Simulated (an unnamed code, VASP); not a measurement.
## TaSe2 in two plane-wave programs

Wanted: the spread between two codes on one cell, functional and k mesh. The cell is taken from a series of runs on this material, whose earlier steps may have relaxed, scaled, displaced or heated it; both programs get it as it stands.

Calculated with the unnamed code; plane waves, with VASP 6.6.1 beside it; LDA.

## 1. Starting point

The structure is hexagonal, space group P6_3/mmc (No. 194). Conventional cell: a = 3.393 Å, b = 3.393 Å, c = 12.222 Å, α = 90.00°, β = 90.00°, γ = 120.00°. Nearest to Ta lie 6 Se at 2.57 Å. Nearest to Se lie 3 Ta at 2.57 Å. Farther neighbours and most contacts between anions are not listed.

Structure file:

```cif
data_structure
_symmetry_space_group_name_H-M 'P6_3/mmc'
_symmetry_Int_Tables_number 194
_cell_length_a 3.3930
_cell_length_b 3.3930
_cell_length_c 12.2222
_cell_angle_alpha 90.000
_cell_angle_beta 90.000
_cell_angle_gamma 120.000
_cell_volume 121.85
loop_
_atom_site_label
_atom_site_type_symbol
_atom_site_symmetry_multiplicity
_atom_site_Wyckoff_symbol
_atom_site_fract_x
_atom_site_fract_y
_atom_site_fract_z
_atom_site_occupancy
Ta1 Ta 2 b 0.00000 0.00000 0.25000 1
Se1 Se 4 f 0.33333 0.66667 0.11425 1
```

## 2. VASP: relaxation of cell and atoms, LDA

The relaxed volume is the usual yardstick between codes: in a stiff, nearly cubic crystal its relative difference is about their pressure difference at one cell divided by the bulk modulus.

Lines of VASP's logs that name or quote its potential files are left out.

File INCAR:

```
SYSTEM = TaSe2
PREC = Accurate
ENCUT = 500
EDIFF = 1E-07
NELM = 120
ISMEAR = 1
SIGMA = 0.2
LREAL = .FALSE.
ALGO = Normal
GGA = CA
NBANDS = 29
LASPH = .TRUE.
LORBIT = 11
LWAVE = .FALSE.
LCHARG = .FALSE.
ISIF = 3
IBRION = 2
NSW = 80
EDIFFG = -0.005
GGA_COMPAT = .FALSE.
NELMIN = 4
KPAR = 2
```

File POSCAR:

```
TaSe2
1.0
    3.3929574572      0.0000000000      0.0000000000
   -1.6964787286      2.9383873519      0.0000000000
    0.0000000000      0.0000000000     12.2222048936
Ta Se
2 4
Direct
    0.0000000000      0.0000000000      0.2500000000
    0.0000000000      0.0000000000      0.7500000000
    0.3333333333      0.6666666667      0.1142494241
    0.6666666667      0.3333333333      0.6142494241
    0.3333333333      0.6666666667      0.3857505759
    0.6666666667      0.3333333333      0.8857505759
```

File KPOINTS:

```
Automatic mesh
0
Gamma
15 15 4
0 0 0
```

The projector-augmented-wave data sets are Ta_pv and Se (LDA family, release 64).

Launch:

```
$ mpirun -np 2 vasp_std
```

Numbers of over 12 decimals in the logs are rounded to 6 here.

The program printed:

```text
[banner, memory and clock lines left out]
running    2 mpi-ranks, on    1 nodes
 distrk:  each k-point on    1 cores,    2 groups
 distr:  one band on    1 cores,    1 groups

 POSCAR found type information on POSCAR TaSe
 POSCAR found :  2 types and       6 ions
 LDA part: xc-table for (Slater(with rela. corr.)+CA(PZ))
 , standard interpolation
 POSCAR, INCAR and KPOINTS ok, starting setup
 FFT: planning ... GRIDC
 FFT: planning ... GRID_SOFT
 FFT: planning ... GRID
 WAVECAR not read
 entering main loop
       N       E                     dE             d eps       ncg     rms          rms(c)
DAV:   1     0.343580018112E+03    0.34358E+03   -0.22769E+04  4850   0.143E+03
DAV:   2    -0.286358520782E+02   -0.37222E+03   -0.36224E+03  5771   0.343E+02
DAV:   3    -0.490005820922E+02   -0.20365E+02   -0.20008E+02  5864   0.730E+01
DAV:   4    -0.494236333461E+02   -0.42305E+00   -0.41948E+00  5844   0.103E+01
DAV:   5    -0.494318743582E+02   -0.82410E-02   -0.82316E-02  5900   0.131E+00    0.230E+01
DAV:   6    -0.476700722152E+02    0.17618E+01   -0.85231E+00  5582   0.144E+01    0.108E+01
DAV:   7    -0.474649291479E+02    0.20514E+00   -0.30605E+00  5633   0.692E+00    0.411E+00
DAV:   8    -0.473415551387E+02    0.12337E+00   -0.50001E-01  5892   0.373E+00    0.753E-01
DAV:   9    -0.473412372697E+02    0.31787E-03   -0.36659E-02  5951   0.891E-01    0.310E-01
DAV:  10    -0.473399931135E+02    0.12442E-02   -0.12400E-02  6009   0.616E-01    0.156E-01
DAV:  11    -0.473399015431E+02    0.91570E-04   -0.29185E-03  5868   0.276E-01    0.112E-01
DAV:  12    -0.473398299189E+02    0.71624E-04   -0.15923E-04  5749   0.759E-02    0.557E-02
DAV:  13    -0.473398116926E+02    0.18226E-04   -0.11706E-04  5902   0.529E-02    0.706E-03
DAV:  14    -0.473398119834E+02   -0.29078E-06   -0.30796E-06  5685   0.101E-02    0.351E-03
DAV:  15    -0.473398120349E+02   -0.51514E-07   -0.20643E-07  4214   0.197E-03
   1 F= -.47339812E+02 E0= -.47337452E+02  d E =-.473398E+02
[... from here on, the cycles between the ionic steps are left out ...]
   2 F= -.47337499E+02 E0= -.47334965E+02  d E =0.231344E-02
   3 F= -.47340757E+02 E0= -.47338337E+02  d E =-.945177E-03
   4 F= -.47340757E+02 E0= -.47338338E+02  d E =-.944937E-03
   5 F= -.47340777E+02 E0= -.47338364E+02  d E =-.199724E-04
   6 F= -.47340807E+02 E0= -.47338414E+02  d E =-.499498E-04
   7 F= -.47340786E+02 E0= -.47338431E+02  d E =-.290817E-04
   8 F= -.47340814E+02 E0= -.47338436E+02  d E =-.574146E-04
 curvature:  -1.01 expect dE=-0.359E-04 dE for cont linesearch -0.222E-06
 trial: gam= 1.40013 g(F)=  0.125E-04 g(S)=  0.231E-04 ort =-0.237E-05 (trialstep = 0.580E+00)
 search vector abs. value=  0.791E-04
 bond charge predicted
       N       E                     dE             d eps       ncg     rms          rms(c)
DAV:   1    -0.473408339595E+02   -0.19585E-04   -0.13842E-03  4948   0.199E-01    0.187E-02
DAV:   2    -0.473408298792E+02    0.40803E-05   -0.71447E-05  5230   0.451E-02    0.938E-03
DAV:   3    -0.473408281249E+02    0.17543E-05   -0.33968E-06  5658   0.992E-03    0.540E-03
DAV:   4    -0.473408275621E+02    0.56280E-06   -0.14498E-06  5326   0.662E-03    0.319E-03
DAV:   5    -0.473408275457E+02    0.16372E-07   -0.95010E-08  3274   0.200E-03
   9 F= -.47340828E+02 E0= -.47338440E+02  d E =-.131588E-04
 trial-energy change:   -0.000013  1 .order   -0.000014   -0.000019   -0.000009
 step:   1.0728(harm=  1.0728)  dis= 0.00101  next Energy=   -47.340832 (dE=-0.173E-04)
 reached required accuracy - stopping structural energy minimisation
```

Parts of OUTCAR (step 2):

```text
ion  position               nearest neighbor table
   1  0.000  0.000  0.250-   3 2.57   5 2.57   3 2.57   5 2.57   3 2.57   5 2.57
   2  0.000  0.000  0.750-   4 2.57   6 2.57   4 2.57   6 2.57   4 2.57   6 2.57
   3  0.333  0.667  0.114-   1 2.57   1 2.57   1 2.57
   4  0.667  0.333  0.614-   2 2.57   2 2.57   2 2.57
   5  0.333  0.667  0.386-   1 2.57   1 2.57   1 2.57
   6  0.667  0.333  0.886-   2 2.57   2 2.57   2 2.57

  LATTYP: Found a hexagonal cell.
 ALAT       =     3.3929574572
 C/A-ratio  =     3.6022275692

 Subroutine GETGRP returns: Found 24 space group operations
 (whereof 12 operations were pure point group operations)

The static configuration has the point symmetry D_3d.
 The point group associated with its full space group is D_6h.

 Found     81 irreducible k-points:

   k-points           NKPTS =     81   k-points in BZ     NKDIM =     81   number of bands    NBANDS=     29

   dimension x,y,z NGX =    28 NGY =   28 NGZ =   90
   dimension x,y,z NGXF=    56 NGYF=   56 NGZF=  180

   ENCUT  =  500.0 eV  36.75 Ry    6.06 a.u.   6.19  6.19 22.28*2*pi/ulx,y,z

   NELECT =      46.0000    total number of electrons

 k-points in reciprocal lattice and weights: Automatic mesh
   0.00000000  0.00000000  0.00000000       0.001
   0.06666667  0.00000000  0.00000000       0.007
   0.13333333  0.00000000  0.00000000       0.007
   0.20000000  0.00000000  0.00000000       0.007
   0.26666667  0.00000000  0.00000000       0.007
   0.33333333  0.00000000  0.00000000       0.007
   0.40000000  0.00000000  0.00000000       0.007
   0.46666667  0.00000000  0.00000000       0.007
   0.06666667  0.06666667  0.00000000       0.007
[...]
0.33333333  0.26666667  0.50000000       0.013
   0.33333333  0.33333333  0.50000000       0.002

 average (electrostatic) potential at core
       1 -38.3511       2 -38.3511       3 -59.2296       4 -59.2296       5 -59.2296
       6 -59.2296

 E-fermi :   4.8199

 k-point     1 :       0.0000    0.0000    0.0000
  band No.  band energies     occupation
    ...
     17       2.8633      2.00000
     18       3.9035      2.00000
     19       3.9035      2.00000
     20       3.9779      2.00000
     21       3.9779      2.00000
     22       4.9773      0.02668
     23       5.1145     -0.05767
     24       6.2545     -0.00000
     25       7.8994     -0.00000
     26       7.8994     -0.00000
    ...

 k-point     2 :       0.0667    0.0000    0.0000
  band No.  band energies     occupation
    ...
     17       2.9228      2.00000
     18       3.6841      2.00000
     19       3.7682      2.00000
     20       3.8823      2.00000
     21       3.9047      2.00000
     22       4.9774      0.02644
     23       5.0724     -0.07050
     24       6.0700     -0.00000
     25       7.9073     -0.00000
     26       7.9432     -0.00000
    ...

 k-point     3 :       0.1333    0.0000    0.0000
  band No.  band energies     occupation
    ...
     17       3.0916      2.00000
     18       3.1825      2.00000
     19       3.4500      2.00000
     20       3.6055      2.00000
     21       3.6193      2.00000
     22       4.9150      0.28704
     23       4.9297      0.20804
     24       5.6237     -0.00000
     25       7.4502     -0.00000
     26       7.7674     -0.00000
    ...

  Total       -0.0297217     -0.0297217      0.0015472      0.0000000     -0.0000000     -0.0000000
  in kB       -0.3899773     -0.3899773      0.0203006      0.0000000     -0.0000000     -0.0000000
  external PRESSURE =      -0.2532180 kB  Pullay stress =       0.0000000 kB

  energy-cutoff  :      500.00
  volume of cell :      122.11
      direct lattice vectors                 reciprocal lattice vectors
     3.397274354  0.000000000 -0.000000000     0.294353619  0.169945141  0.000000000
    -1.698637177  2.942125894  0.000000000    -0.000000000  0.339890282  0.000000000
    -0.000000000 -0.000000000 12.216685968     0.000000000  0.000000000  0.081855259

 POSITION                                       TOTAL-FORCE (eV/Angst)
 -----------------------------------------------------------------------------------
     -1.69864      2.94213      3.05417        -0.000000      0.000000     -0.000000
      3.39727      0.00000      9.16251         0.000000     -0.000000     -0.000000
     -0.00000      1.96142      1.39166         0.000000      0.000000     -0.001969
      1.69864      0.98071      7.50001         0.000000      0.000000     -0.001969
     -0.00000      1.96142      4.71668        -0.000000     -0.000000      0.001969
      1.69864      0.98071     10.82502        -0.000000     -0.000000      0.001969
 -----------------------------------------------------------------------------------
    total drift:                               -0.000000      0.000000     -0.000000

  FREE ENERGIE OF THE ION-ELECTRON SYSTEM (eV)
  ---------------------------------------------------
  free  energy   TOTEN  =       -47.3408275457 eV

  energy  without entropy=      -47.3336663079  energy(sigma->0) =      -47.33844047

 reached required accuracy - stopping structural energy minimisation

 total charge
# of ion       s       p       d       tot
------------------------------------------
    1        0.292   6.187   2.386   8.865
    2        0.292   6.187   2.386   8.865
    3        1.474   2.375   0.061   3.910
    4        1.474   2.375   0.061   3.910
    5        1.474   2.375   0.061   3.910
    6        1.474   2.375   0.061   3.910
--------------------------------------------------
tot          6.482  21.871   5.017  33.370

[... 3 further parts left out ...]
```

CONTCAR:

```
TaSe2
   1.00000000000000
     3.3972743542415609    0.0000000000000000   -0.0000000000000000
    -1.6986371771207804    2.9421258944035320    0.0000000000000000
    -0.0000000000000000   -0.0000000000000000   12.2166859682617588
  Ta              Se
     2     4
Direct
     0.0000000000000000    1.0000000000000000    0.2500000000000000
     1.0000000000000000    0.0000000000000000    0.7500000000000000
     0.3333333332999970    0.6666666667000030    0.1139150421753245
     0.6666666667000030    0.3333333332999970    0.6139150421753246
     0.3333333332999970    0.6666666667000030    0.3860849578246754
     0.6666666667000030    0.3333333332999970    0.8860849578246754
```

The run keeps the 24 symmetry operations of its start, so it cannot find a distortion of lower symmetry.

## 3. The unnamed code: relaxation of cell and atoms, LDA

The unnamed code runs on its default PAW (the set named soft_2) files.

The same cell, functional (in two slightly different forms), mesh and smearing now go to the unnamed code, which takes its cutoff from its data sets.

File input.yaml:

```yaml
crystal:
  lattice:
    - [3.3929574572, 0.0, 0.0]
    - [-1.6964787286, 2.9383873519, 0.0]
    - [0.0, 0.0, 12.2222048936]
  atoms:
    - { symbol: Ta, position: [0.0, 0.0, 0.25] }
    - { symbol: Ta, position: [0.0, 0.0, 0.75] }
    - { symbol: Se, position: [0.3333333333, 0.6666666667, 0.1142494241] }
    - { symbol: Se, position: [0.6666666667, 0.3333333333, 0.6142494241] }
    - { symbol: Se, position: [0.3333333333, 0.6666666667, 0.3857505759] }
    - { symbol: Se, position: [0.6666666667, 0.3333333333, 0.8857505759] }
kpoints:
  mp_grid: { grid: [15, 15, 4] }
hamiltonian:
  xc: lda
scf:
  occupations: { method: methfessel_paxton, width: 0.2 }
output:
  forces: true
  stress: true
  eigenvalues: true
relax:
  adjacent_minimum: "off"
  f_tol: 0.001
  max_steps: 60
  cell: { stress_tol: 0.01 }
```

Launch:

```
$ dft run input.yaml --threads 16 --pin off --max-ram 61440MiB --backend cuda --events-out ev --progress --plain --runs-dir out --max-vram 78GiB
```

The program printed:

```text
Engine: dft, aarch64-unknown-linux-gnu
Pseudopotentials: kind: paw
Pseudopotential: Ta, paw, valence charge 13, recommended cutoff 420 eV (normal), Ta.paw
Pseudopotential: Se, paw, valence charge 16, recommended cutoff 420 eV (normal), Se.paw
Functional definition: SPW92
  exchange = slater_x
  correlation = pw_c
device memory: the entry about to start is reckoned to put 6.7 GiB on a device that reports 171.7 GiB free (of which the cap on the GPU budget leaves the run 78.0 GiB)
GPU FFT provider: cuFFT
GPU libraries: cuBLAS 13.8.1, cuFFT 12.4.0, cuSOLVER 12.3.2
GPU matrix products: emulated (plane waves: as basis.precision tells), large ones in fixed point in workspaces of 1.00 GiB
Crystal: 6 atoms, lattice volume = 121.853 Å³
Basis set: ecut = 420 eV, 2393 PW (Γ)
[...]
k-points: 81 of 900
[...]
SCF converged after 5 iterations
[...]
atoms:
    - { symbol: Ta, position: [0, 0, 0.25] }
    - { symbol: Ta, position: [0, 0, 0.75] }
    - { symbol: Se, position: [0.333333, 0.666667, 0.114181] }
    - { symbol: Se, position: [0.666667, 0.333333, 0.614181] }
    - { symbol: Se, position: [0.333333, 0.666667, 0.385819] }
    - { symbol: Se, position: [0.666667, 0.333333, 0.885819] }
```

It took 4.1 s on 1 × NVIDIA GB200 (shared by up to 2 runs) with 16 threads of Arm Neoverse V2, shared host; peak memory 1.1 GiB.

## 4. Side by side

Known differences besides the potentials themselves: the two LDA forms differ slightly; the data sets hold 90 valence electrons in the unnamed code (on its default PAW (the set named soft_2) files) and 46 in VASP; the cutoff is 420 eV in the unnamed code and 500 eV in VASP; VASP's log shows a relativistic correction to its local exchange, the unnamed code's none. Total energies have different zeros and are not compared.

The two programs side by side:

| quantity | unnamed code | VASP | difference |
| --- | --- | --- | --- |
| volume (Å³) | 121.78 | 122.11 | -0.27 % |
| edge a after relaxation, in the typed setting (Å) | 3.392 | 3.397 | -0.15 % |
| edge c after relaxation, in the typed setting (Å) | 12.219 | 12.217 | +0.02 % |

## 5. Outcome

```
difference in volume (relaxation of cell and atoms, LDA) : -0.27 %
```

What this shows: The difference in volume is -0.27 % (relaxation of cell and atoms, LDA), within the 1.2 % picked in this series as the mark of a large difference, as far as the stopping tolerances let one tell. The data sets hold unlike numbers of valence electrons (90 in the unnamed code and 46 in VASP), so part of the differences may come from the potentials. Such differences can come from data sets, numerical settings and the points named under the comparisons, not from the functional's error against experiment.

[Lines on the potential files, build, host, timing and source positions are cut from VASP's logs without a mark.]

[Logs are printed without paths, hosts, clocks, repeated set-up lines and the standing remarks that a program may print on its own settings, such as how far it seeks lower states.]

[Hosts, paths, dates, database ids (printed as entryN), source tags and the programs' standing remarks are cut or masked in the printed files.]

[VASP runs that did not converge can be left out without a line of their own.]
